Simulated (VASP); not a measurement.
# Y3Mg (Pm-3m) in VASP: single point with PBEsol

Aim: the single point of Y3Mg with PBEsol.

Program: VASP 6.6.1. These are calculated values, not measurements. Logs are shortened: lines on timing, memory, paths and dates and some standing lists are left out, and cuts for length are marked.

## 1. The cell of the first run

It takes space group Pm-3m (No. 221, cubic). The conventional cell has a = 4.946 Å, b = 4.946 Å, c = 4.946 Å, α = 90.00°, β = 90.00°, γ = 90.00°. Y (site symmetry 4/mmm) has 8 Y at 3.50 Å and 4 Mg at 3.50 Å within 4.6 Å. Mg (site symmetry m-3m) has 12 Y at 3.50 Å within 4.6 Å.

## 2. Single point, PBEsol

File INCAR:

```
  ALGO = Normal
  EDIFF = 1E-6
  ENCUT = 600
  GGA = PS
  GGA_COMPAT = False
  ISIF = 2
  ISMEAR = -1
  LASPH = True
  LCHARG = False
  LREAL = False
  LWAVE = False
  NBANDS = 26
  NELM = 120
  PREC = Accurate
  SIGMA = 0.01
```

File KPOINTS:

```
k-points
0
Gamma
  5 5 5
```

File POSCAR:

```
Y3Mg
1.0
    4.9459070000      0.0000000000      0.0000000000
    0.0000000000      4.9459070000      0.0000000000
    0.0000000000      0.0000000000      4.9459070000
Y Mg
3 1
Direct
    0.5000000000      0.5000000000      0.0000000000
    0.5000000000      0.0000000000      0.5000000000
    0.0000000000      0.5000000000      0.5000000000
    0.0000000000      0.0000000000      0.0000000000
```

Potentials or basis: VASP PAW PBE potentials, release 64 (Y_sv, Mg).

Command:

```
$ cat potpaw_PBE.64/Y_sv/POTCAR potpaw_PBE.64/Mg/POTCAR > POTCAR
$ mpirun -np 1 vasp_std > vasp.out
```

OUTCAR:

```text
EDIFF = 1E-6
   ENCUT = 600
   GGA = PS
   ISIF = 2
   ISMEAR = -1
   LASPH = True
   LREAL = False
   NELM = 120
   PREC = Accurate

 ion  position               nearest neighbor table
   1  0.500  0.500  0.000-   2 3.50   3 3.50   4 3.50   2 3.50   3 3.50   2 3.50   4 3.50   2 3.50
                             3 3.50   4 3.50   3 3.50   4 3.50
   2  0.500  0.000  0.500-   1 3.50   3 3.50   4 3.50   1 3.50   4 3.50   1 3.50   3 3.50   1 3.50
                             3 3.50   4 3.50   4 3.50   3 3.50
   3  0.000  0.500  0.500-   1 3.50   2 3.50   4 3.50   1 3.50   4 3.50   2 3.50   4 3.50   4 3.50
                             1 3.50   2 3.50   1 3.50   2 3.50
   4  0.000  0.000  0.000-   1 3.50   2 3.50   3 3.50   2 3.50   3 3.50   1 3.50   3 3.50   3 3.50
                             1 3.50   2 3.50   2 3.50   1 3.50

  LATTYP: Found a simple cubic cell.
 ALAT       =     4.9459070000

  Lattice vectors:

 A1 = (   4.9459070000,   0.0000000000,   0.0000000000)
 A2 = (   0.0000000000,   4.9459070000,   0.0000000000)
 A3 = (   0.0000000000,   0.0000000000,   4.9459070000)

Analysis of symmetry for initial positions (statically):
=====================================================================
 Subroutine PRICEL returns:
 Original cell was already a primitive cell.

 Routine SETGRP: Setting up the symmetry group for a
 simple cubic supercell.

 Subroutine GETGRP returns: Found 48 space group operations
 (whereof 48 operations were pure point group operations)
 out of a pool of 48 trial point group operations.

The static configuration has the point symmetry O_h .

Analysis of symmetry for dynamics (positions and initial velocities):
=====================================================================
 Subroutine PRICEL returns:
 Original cell was already a primitive cell.

 Routine SETGRP: Setting up the symmetry group for a
 simple cubic supercell.

 Subroutine GETGRP returns: Found 48 space group operations
 (whereof 48 operations were pure point group operations)
 out of a pool of 48 trial point group operations.

The dynamic configuration has the point symmetry O_h .

 Subroutine INISYM returns: Found 48 space group operations
 (whereof 48 operations are pure point group operations),
 and found     1 'primitive' translations

----------------------------------------------------------------------------------------

                                     Primitive cell

  volume of cell :     120.9868

[... 76 lines left out ...]
   NELM   =    120;   NELMIN=  2; NELMDL= -5     # of ELM steps
   EDIFF  = 0.1E-05   stopping-criterion for ELM
   LREAL  =      F    real-space projection
   EDIFFG = 0.1E-04   stopping-criterion for IOM
   NSW    =      0    number of steps for IOM
   IBRION =     -1    ionic relax: 0-MD 1-quasi-New 2-CG
   NFREE  =      0    steps in history (QN), initial steepest desc. (CG)
   ISIF   =      2    stress and relaxation
   ISYM   =      2    0-nonsym 1-usesym 2-fastsym
   POTIM  = 0.5000    time-step for ionic-motion
   TEBEG  =    0.0;   TEEND  =   0.0 temperature during run
   PSTRESS=    0.0 pullay stress
   NELECT =      35.0000    total number of electrons
   NUPDOWN=      -1.0000    fix difference up-down
   EMIN   =  10.00;   EMAX   =-10.00  energy-range for DOS
   EFERMI =   0.00;   METHOD = LEGACY
   ISMEAR =    -1;   SIGMA  =   0.01  broadening in eV -4-tet -1-fermi 0-gaus
   EFERMI_NEDOS =   21; number of points for ismear=-14 and -15
   IALGO  =     38    algorithm
   IMIX   =      4    mixing-type and parameters
     AMIX     =   0.40;   BMIX     =  1.00
     AMIX_MAG =   1.60;   BMIX_MAG =  1.00
  volume/ion in A,a.u.               =      30.25       204.11
  Fermi-wavevector in a.u.,A,eV,Ry     =   1.082725  2.046054 15.950025  1.172294
  Thomas-Fermi vector in A             =   2.218774
   LORBIT       =      0    0 simple, 1 ext, 2 COOP (PROOUT), +10 PAW based schemes
   GGA     = PS    functional components
   LHFCALC =     F    Hartree Fock is set to
   AEXX    =    0.0000 exact exchange contribution
   IVDW    =     0    specifies the selected vdW correction
   LEPSILON=     F    determine dielectric tensor
   LRPA    =     F    only Hartree local field effects (RPA)
 non-spin polarized calculation
  energy-cutoff  :      600.00
  volume of cell :      120.99
 maximum number of plane-waves:      4048
 NGX is ok and might be reduce to    40
   NGX = 19   NGY = 19   NGZ = 19

 number of electron      34.9999999 magnetization

 Free energy of the ion-electron system (eV)
  ---------------------------------------------------
  ext. energy  EPLUGINS =         0.00000000
  ---------------------------------------------------
  free energy    TOTEN  =       -22.04600119 eV

  energy without entropy =      -22.03709862  energy(sigma->0) =      -22.04154990

 E-fermi :   2.7989     XC(G=0):  -9.3543

 val. band max:        2.7850506122   @ k =   0.4000   0.4000   0.2000
 cond. band min:       2.8037978194   @ k =   0.4000   0.4000   0.4000
 fundamental gap:      0.0187472072
 Fermi energy:         2.7988784912

 k-point     1 :       0.0000    0.0000    0.0000
  band No.  band energies     occupation
      1     -39.9062      2.00000
      2     -39.8179      2.00000
      3     -39.8179      2.00000
      4     -20.1230      2.00000
      5     -20.1230      2.00000
      6     -20.1230      2.00000
[... 279 lines left out ...]
     25       5.4917      0.00000
     26       5.4917      0.00000

------------------------ aborting loop because EDIFF is reached ----------------------------------------

  FORCE on cell =-STRESS in cart. coord.  units (eV):
  Direction    XX          YY          ZZ          XY          YZ          ZX
  --------------------------------------------------------------------------------------
  -------------------------------------------------------------------------------------
  Total       -1.3564184     -1.3564184     -1.3564184      0.0000000      0.0000000     -0.0000000
  in kB      -17.9624847    -17.9624847    -17.9624847      0.0000000      0.0000000     -0.0000000
  external PRESSURE =     -17.9624847 kB  Pullay stress =       0.0000000 kB

 VOLUME and BASIS-vectors are now :
 -----------------------------------------------------------------------------
  energy-cutoff  :      600.00
  volume of cell :      120.99
      direct lattice vectors                 reciprocal lattice vectors
     4.945907000  0.000000000  0.000000000     0.202187384  0.000000000  0.000000000
     0.000000000  4.945907000  0.000000000     0.000000000  0.202187384  0.000000000
     0.000000000  0.000000000  4.945907000     0.000000000  0.000000000  0.202187384

 POSITION                                       TOTAL-FORCE (eV/Angst)
 -----------------------------------------------------------------------------------
      2.47295      2.47295      0.00000         0.000000      0.000000      0.000000
      2.47295      0.00000      2.47295         0.000000      0.000000      0.000000
      0.00000      2.47295      2.47295         0.000000      0.000000      0.000000
      0.00000      0.00000      0.00000         0.000000      0.000000      0.000000
 -----------------------------------------------------------------------------------
    total drift:                               -0.000000     -0.000000     -0.000000

  FREE ENERGIE OF THE ION-ELECTRON SYSTEM (eV)
  ---------------------------------------------------
  free  energy   TOTEN  =       -22.0460011855 eV

  energy  without entropy=      -22.0370986211  energy(sigma->0) =      -22.04154990
```

OSZICAR:

```text
N       E                     dE             d eps       ncg     rms          rms(c)
DAV:   1     0.174906882657E+03    0.17491E+03   -0.18086E+04   520   0.136E+03
DAV:   2    -0.525991029245E+01   -0.18017E+03   -0.17613E+03   580   0.317E+02
DAV:   3    -0.219121155393E+02   -0.16652E+02   -0.16222E+02   952   0.532E+01
DAV:   4    -0.229115005973E+02   -0.99939E+00   -0.99511E+00   768   0.134E+01
DAV:   5    -0.229381722122E+02   -0.26672E-01   -0.26662E-01   782   0.199E+00    0.395E+01
DAV:   6    -0.221578415441E+02    0.78033E+00   -0.14014E+00   558   0.490E+00    0.253E+01
DAV:   7    -0.221150362958E+02    0.42805E-01   -0.17530E+00   720   0.556E+00    0.296E+00
DAV:   8    -0.220541195816E+02    0.60917E-01   -0.64178E-01   536   0.312E+00    0.362E+00
DAV:   9    -0.220463740387E+02    0.77455E-02   -0.33180E-02   648   0.777E-01    0.685E-01
DAV:  10    -0.220469693802E+02   -0.59534E-03   -0.76960E-03   672   0.460E-01    0.109E+00
DAV:  11    -0.220460112432E+02    0.95814E-03   -0.42621E-03   636   0.299E-01    0.752E-02
DAV:  12    -0.220460055326E+02    0.57106E-05   -0.25167E-04   670   0.863E-02    0.661E-02
DAV:  13    -0.220460012475E+02    0.42851E-05   -0.24576E-05   752   0.229E-02    0.333E-02
DAV:  14    -0.220460011855E+02    0.62015E-07   -0.80057E-07   424   0.462E-03
   1 F= -.22046001E+02 E0= -.22041550E+02  d E =-.890256E-02
```

Run time: 44 s. Hardware: 1 thread of Intel Xeon (Emerald Rapids), shared host; peak memory 0.26 GiB.

Results:

| Item | Value |
| --- | --- |
| Free energy | -22.0460 eV |
| Pressure | -1.8 GPa |
| Band gap on the k mesh | zero (an odd number of electrons rules out a gap without spin polarisation) |

Levels at points of the mesh, in eV from the Fermi level:
```tsv
k point	band 13	band 14	band 15	band 16	band 17	band 18	band 19	band 20	band 21	band 22
(0.00, 0.00, 0.00)	-5.13	-2.25	-0.92	-0.92	-0.42	-0.42	-0.42	1.52	1.52	1.52
```

Caveat: the PAW data sets were made with another functional, which shifts forces and pressure a little.
